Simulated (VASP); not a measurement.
# BaSn5 (P6/mmm) in VASP: single point with PBEsol

Aim: the single point of BaSn5 with PBEsol.

All numbers are computed with VASP 6.6.1; they aren't measurements. Logs are shortened: lines on timing, memory, paths and dates and some standing lists are left out, and cuts for length are marked.

## (1) The cell of the first run

It takes space group P6/mmm (No. 191, hexagonal). The conventional cell has a = 5.338 Å, b = 5.338 Å, c = 7.046 Å, α = 90.00°, β = 90.00°, γ = 120.00°. Within 4.6 Å of Ba (site symmetry 6/mmm) lie 14 Sn at 3.52 to 3.70 Å. Sn (site symmetry 3m) has 7 Sn at 2.96 to 3.42 Å and 3 Ba at 3.70 Å within 3.9 Å. Sn (site symmetry 6/mmm) has 12 Sn at 3.42 Å and 2 Ba at 3.52 Å within 4.5 Å.

## (2) Single point, PBEsol

The input, INCAR:

```
ALGO     = Normal         # electronic algorithm
EDIFF    = 1E-6           # SCF threshold, eV
ENCUT    = 520            # plane-wave cutoff, eV
GGA      = PS             # functional
ISIF     = 2              # what is computed and relaxed
ISMEAR   = 0              # smearing method
LASPH    = T              # aspherical terms in the spheres
LCHARG   = F              # write CHGCAR
LREAL    = F              # projectors in reciprocal space
LWAVE    = F              # write WAVECAR
NBANDS   = 49             # bands
NELM     = 100            # most SCF steps
PREC     = Accurate       # precision mode
SIGMA    = 0.1            # smearing width, eV
```

The input, KPOINTS:

```
k-points
0
Gamma
  9 9 6
```

The input, POSCAR:

```
BaSn5
1.0
    5.3384931300      0.0000000000      0.0000000000
   -2.6692465650      4.6232706685      0.0000000000
    0.0000000000      0.0000000000      7.0459324160
Ba Sn
1 5
Direct
    0.0000000000      0.0000000000      0.5000000000
    0.6666666667      0.3333333333      0.7899798176
    0.0000000000      0.0000000000      0.0000000000
    0.6666666667      0.3333333333      0.2100201824
    0.3333333333      0.6666666667      0.2100201824
    0.3333333333      0.6666666667      0.7899798176
```

Potentials or basis: VASP PAW PBE potentials, release 64 (Ba_sv, Sn_d).

Launch:

```sh
$ cat potpaw_PBE.64/Ba_sv/POTCAR potpaw_PBE.64/Sn_d/POTCAR > POTCAR
$ mpirun -np 1 vasp_std > vasp.out
```

OUTCAR:

```text
EDIFF = 1E-6
   ENCUT = 520
   GGA = PS
   ISIF = 2
   ISMEAR = 0
   LASPH = T
   LREAL = F
   NELM = 100
   PREC = Accurate

 ion  position               nearest neighbor table
   1  0.000  0.000  0.500-   3 3.52   3 3.52   4 3.70   5 3.70   6 3.70   2 3.70   5 3.70   6 3.70
                             2 3.70   4 3.70   2 3.70   4 3.70   5 3.70   6 3.70
   2  0.667  0.333  0.790-   4 2.96   6 3.08   6 3.08   6 3.08   3 3.42   3 3.42   3 3.42   1 3.70
                             1 3.70   1 3.70
   3  0.000  0.000  0.000-   2 3.42   4 3.42   5 3.42   6 3.42   5 3.42   6 3.42   2 3.42   4 3.42
                             2 3.42   4 3.42   5 3.42   6 3.42   1 3.52   1 3.52
   4  0.667  0.333  0.210-   2 2.96   5 3.08   5 3.08   5 3.08   3 3.42   3 3.42   3 3.42   1 3.70
                             1 3.70   1 3.70
   5  0.333  0.667  0.210-   6 2.96   4 3.08   4 3.08   4 3.08   3 3.42   3 3.42   3 3.42   1 3.70
                             1 3.70   1 3.70
   6  0.333  0.667  0.790-   5 2.96   2 3.08   2 3.08   2 3.08   3 3.42   3 3.42   3 3.42   1 3.70
                             1 3.70   1 3.70

  LATTYP: Found a hexagonal cell.
 ALAT       =     5.3384931300
 C/A-ratio  =     1.3198354375

  Lattice vectors:

 A1 = (   5.3384931300,   0.0000000000,   0.0000000000)
 A2 = (  -2.6692465650,   4.6232706685,   0.0000000000)
 A3 = (   0.0000000000,   0.0000000000,   7.0459324160)

Analysis of symmetry for initial positions (statically):
=====================================================================
 Subroutine PRICEL returns:
 Original cell was already a primitive cell.

 Routine SETGRP: Setting up the symmetry group for a
 hexagonal supercell.

 Subroutine GETGRP returns: Found 24 space group operations
 (whereof 24 operations were pure point group operations)
 out of a pool of 24 trial point group operations.

The static configuration has the point symmetry D_6h.

Analysis of symmetry for dynamics (positions and initial velocities):
=====================================================================
 Subroutine PRICEL returns:
 Original cell was already a primitive cell.

 Routine SETGRP: Setting up the symmetry group for a
 hexagonal supercell.

 Subroutine GETGRP returns: Found 24 space group operations
 (whereof 24 operations were pure point group operations)
 out of a pool of 24 trial point group operations.

The dynamic configuration has the point symmetry D_6h.

 Subroutine INISYM returns: Found 24 space group operations
 (whereof 24 operations are pure point group operations),
 and found     1 'primitive' translations

----------------------------------------------------------------------------------------

                                     Primitive cell

  volume of cell :     173.9028

  direct lattice vectors                    reciprocal lattice vectors
     5.338493130  0.000000000  0.000000000     0.187318776  0.108148546  0.000000000
    -2.669246565  4.623270669  0.000000000     0.000000000  0.216297092  0.000000000
     0.000000000  0.000000000  7.045932416     0.000000000  0.000000000  0.141925857

  length of vectors
     5.338493130  5.338493130  7.045932416     0.216297092  0.216297092  0.141925857

  position of ions in fractional coordinates (direct lattice)
     0.000000000  0.000000000  0.500000000
     0.666666667  0.333333333  0.789979818
     0.000000000  0.000000000  0.000000000
     0.666666667  0.333333333  0.210020182
     0.333333333  0.666666667  0.210020182
     0.333333333  0.666666667  0.789979818

  ion indices of the primitive-cell ions
   primitive index   ion index
                 1           1
                 2           2
                 3           3
                 4           4
                 5           5
                 6           6

----------------------------------------------------------------------------------------

 KPOINTS: k-points

Automatic generation of k-mesh.
 Grid dimensions read from file:
 generate k-points for:    9    9    6

 Generating k-lattice:

  Cartesian coordinates                     Fractional coordinates (reciprocal lattice)
     0.020813197  0.012016505  0.000000000     0.111111111  0.000000000  0.000000000
     0.000000000  0.024033010  0.000000000     0.000000000  0.111111111  0.000000000
     0.000000000  0.000000000  0.023654310     0.000000000  0.000000000  0.166666667

  Length of vectors
     0.024033010  0.024033010  0.023654310

  Shift w.r.t. Gamma in fractional coordinates (k-lattice)
     0.000000000  0.000000000  0.000000000

 Subroutine IBZKPT returns following result:
 ===========================================

 Found     48 irreducible k-points:

 Following reciprocal coordinates:
            Coordinates               Weight
  0.000000  0.000000  0.000000      1.000000
  0.111111 -0.000000  0.000000      6.000000
  0.222222 -0.000000  0.000000      6.000000
  0.333333 -0.000000  0.000000      6.000000
  0.444444 -0.000000  0.000000      6.000000
  0.111111  0.111111  0.000000      6.000000
[... 16 lines left out ...]
  0.333333  0.222222  0.166667     24.000000
  0.333333  0.333333  0.166667      4.000000
 [... further k-points ...]
   k-points           NKPTS =     48   k-points in BZ     NKDIM =     48   number of bands    NBANDS=     49
   number of dos      NEDOS =    301   number of ions     NIONS =      6
   total plane-waves  NPLWV =  86400
   dimension x,y,z NGX =    40 NGY =   40 NGZ =   54
   dimension x,y,z NGXF=    80 NGYF=   80 NGZF=  108
   ions per type =               1   5
   NGX,Y,Z   is equivalent  to a cutoff of  12.46, 12.46, 12.74 a.u.
   NGXF,Y,Z  is equivalent  to a cutoff of  24.91, 24.91, 25.48 a.u.
 SYSTEM =  unknown system
   PREC   = accura    normal or accurate (medium, high low for compatibility)
   ISTART =      0    job   : 0-new  1-cont  2-samecut
   ICHARG =      2    charge: 1-file 2-atom 10-const
   ISPIN  =      1    spin polarized calculation?
   LNONCOLLINEAR =      F non collinear calculations
   LSORBIT =      F    spin-orbit coupling
   LASPH  =      T    aspherical Exc in radial PAW
   ENCUT  =  520.0 eV  38.22 Ry    6.18 a.u.   9.93  9.93 13.10*2*pi/ulx,y,z
   NELM   =    100;   NELMIN=  2; NELMDL= -5     # of ELM steps
   EDIFF  = 0.1E-05   stopping-criterion for ELM
   LREAL  =      F    real-space projection
   EDIFFG = 0.1E-04   stopping-criterion for IOM
   NSW    =      0    number of steps for IOM
   IBRION =     -1    ionic relax: 0-MD 1-quasi-New 2-CG
   NFREE  =      0    steps in history (QN), initial steepest desc. (CG)
   ISIF   =      2    stress and relaxation
   ISYM   =      2    0-nonsym 1-usesym 2-fastsym
   POTIM  = 0.5000    time-step for ionic-motion
   TEBEG  =    0.0;   TEEND  =   0.0 temperature during run
   PSTRESS=    0.0 pullay stress
   NELECT =      80.0000    total number of electrons
   NUPDOWN=      -1.0000    fix difference up-down
   EMIN   =  10.00;   EMAX   =-10.00  energy-range for DOS
   EFERMI =   0.00;   METHOD = LEGACY
   ISMEAR =     0;   SIGMA  =   0.10  broadening in eV -4-tet -1-fermi 0-gaus
   EFERMI_NEDOS =   21; number of points for ismear=-14 and -15
   IALGO  =     38    algorithm
   IMIX   =      4    mixing-type and parameters
     AMIX     =   0.40;   BMIX     =  1.00
     AMIX_MAG =   1.60;   BMIX_MAG =  1.00
  volume/ion in A,a.u.               =      28.98       195.59
  Fermi-wavevector in a.u.,A,eV,Ry     =   1.263774  2.388186 21.730193  1.597124
  Thomas-Fermi vector in A             =   2.397113
   LORBIT       =      0    0 simple, 1 ext, 2 COOP (PROOUT), +10 PAW based schemes
   GGA     = PS    functional components
   LHFCALC =     F    Hartree Fock is set to
   AEXX    =    0.0000 exact exchange contribution
   IVDW    =     0    specifies the selected vdW correction
   LEPSILON=     F    determine dielectric tensor
   LRPA    =     F    only Hartree local field effects (RPA)
 non-spin polarized calculation
 Gauss-broadening in eV      SIGMA  =   0.10
  energy-cutoff  :      520.00
  volume of cell :      173.90
 maximum number of plane-waves:      4712
 NGX is ok and might be reduce to    40
   NGX = 19   NGY = 19   NGZ = 27

 number of electron      80.0000016 magnetization

 Free energy of the ion-electron system (eV)
  ---------------------------------------------------
  ext. energy  EPLUGINS =         0.00000000
  ---------------------------------------------------
  free energy    TOTEN  =       -25.55148701 eV

  energy without entropy =      -25.54340284  energy(sigma->0) =      -25.54744492

 E-fermi :   6.9488     XC(G=0): -10.1902

 val. band max:        6.9229720985   @ k =   0.1111   0.1111   0.0000
 cond. band min:       7.0020803453   @ k =   0.3333   0.1111   0.5000
 fundamental gap:      0.0791082468
 Fermi energy:         6.9487965954

 k-point     1 :       0.0000    0.0000    0.0000
  band No.  band energies     occupation
      1     -21.0950      2.00000
      2     -14.5143      2.00000
      3     -14.4637      2.00000
      4     -14.4637      2.00000
      5     -14.4088      2.00000
      6     -14.4088      2.00000
[... 41 lines left out ...]
     48       9.5547      0.00000
     49      10.6151      0.00000

 k-point     2 :       0.1111   -0.0000    0.0000
  band No.  band energies     occupation
      1     -21.0946      2.00000
      2     -14.5130      2.00000
      3     -14.4614      2.00000
      4     -14.4577      2.00000
      5     -14.4233      2.00000
      6     -14.4187      2.00000
[... 41 lines left out ...]
     48       9.6915      0.00000
     49      10.4958      0.00000

 k-point     3 :       0.2222   -0.0000    0.0000
  band No.  band energies     occupation
      1     -21.0937      2.00000
      2     -14.5098      2.00000
      3     -14.4546      2.00000
      4     -14.4527      2.00000
      5     -14.4414      2.00000
      6     -14.4362      2.00000
[... 41 lines left out ...]
     48      10.2780      0.00000
     49      10.3619      0.00000

 k-point     4 :       0.3333   -0.0000    0.0000
  band No.  band energies     occupation
      1     -21.0927      2.00000
      2     -14.5059      2.00000
      3     -14.4730      2.00000
      4     -14.4583      2.00000
      5     -14.4544      2.00000
      6     -14.4422      2.00000
[... 977 lines left out ...]
     48      10.9341      0.00000
     49      11.1639      0.00000

 k-point    23 :       0.3333    0.2222    0.1667
  band No.  band energies     occupation
      1     -21.0916      2.00000
      2     -14.4986      2.00000
      3     -14.4867      2.00000
      4     -14.4795      2.00000
      5     -14.4772      2.00000
      6     -14.4351      2.00000
[... 41 lines left out ...]
     48      11.0075      0.00000
     49      11.2800      0.00000

 k-point    24 :       0.3333    0.3333    0.1667
  band No.  band energies     occupation
      1     -21.0914      2.00000
      2     -14.4939      2.00000
      3     -14.4889      2.00000
      4     -14.4889      2.00000
      5     -14.4799      2.00000
      6     -14.4368      2.00000
[... 41 lines left out ...]
     48      10.8817      0.00000
     49      11.1411      0.00000

 [... further k-points ...]

------------------------ aborting loop because EDIFF is reached ----------------------------------------

  FORCE on cell =-STRESS in cart. coord.  units (eV):
  Direction    XX          YY          ZZ          XY          YZ          ZX
  --------------------------------------------------------------------------------------
  -------------------------------------------------------------------------------------
  Total        0.2153859      0.2153859      0.2804947      0.0000000      0.0000000     -0.0000000
  in kB        1.9843641      1.9843641      2.5842158      0.0000000      0.0000000     -0.0000000
  external PRESSURE =       2.1843147 kB  Pullay stress =       0.0000000 kB

 VOLUME and BASIS-vectors are now :
 -----------------------------------------------------------------------------
  energy-cutoff  :      520.00
  volume of cell :      173.90
      direct lattice vectors                 reciprocal lattice vectors
     5.338493130  0.000000000  0.000000000     0.187318776  0.108148546  0.000000000
    -2.669246565  4.623270669  0.000000000     0.000000000  0.216297092  0.000000000
     0.000000000  0.000000000  7.045932416     0.000000000  0.000000000  0.141925857

 POSITION                                       TOTAL-FORCE (eV/Angst)
 -----------------------------------------------------------------------------------
      0.00000      0.00000      3.52297         0.000000      0.000000      0.000000
      2.66925      1.54109      5.56614         0.000000     -0.000000      0.016921
      0.00000      0.00000      0.00000         0.000000      0.000000      0.000000
      2.66925      1.54109      1.47979         0.000000      0.000000     -0.016921
     -0.00000      3.08218      1.47979        -0.000000      0.000000     -0.016921
     -0.00000      3.08218      5.56614        -0.000000     -0.000000      0.016921
 -----------------------------------------------------------------------------------
    total drift:                                0.000000     -0.000000      0.000000

  FREE ENERGIE OF THE ION-ELECTRON SYSTEM (eV)
  ---------------------------------------------------
  free  energy   TOTEN  =       -25.5514870064 eV

  energy  without entropy=      -25.5434028358  energy(sigma->0) =      -25.54744492
```

Run time: 2.8 min. Hardware: 1 thread of Intel Xeon Platinum 8559C (Emerald Rapids), shared host; peak memory 0.48 GiB.

Results:

```
Free energy            : -25.5515 eV
Pressure               : 0.2 GPa
Largest force          : 0.017 eV/Å
Band gap on the k mesh : zero (bands 40 and 41 overlap by 2.48 eV)
```

Forces on the atoms (eV/Å):
```
Ba   0.000  0.000  0.000
Sn   0.000  0.000  0.017
Sn   0.000  0.000  0.000
Sn   0.000  0.000 -0.017
Sn   0.000  0.000 -0.017
Sn   0.000  0.000  0.017
```

Caveat: the PAW data sets were made with another functional, which shifts forces and pressure a little; spin-orbit coupling is left out, which moves the levels of the heavy elements.

The gap in the log of VASP goes by the Fermi energy; the results here count the filled bands.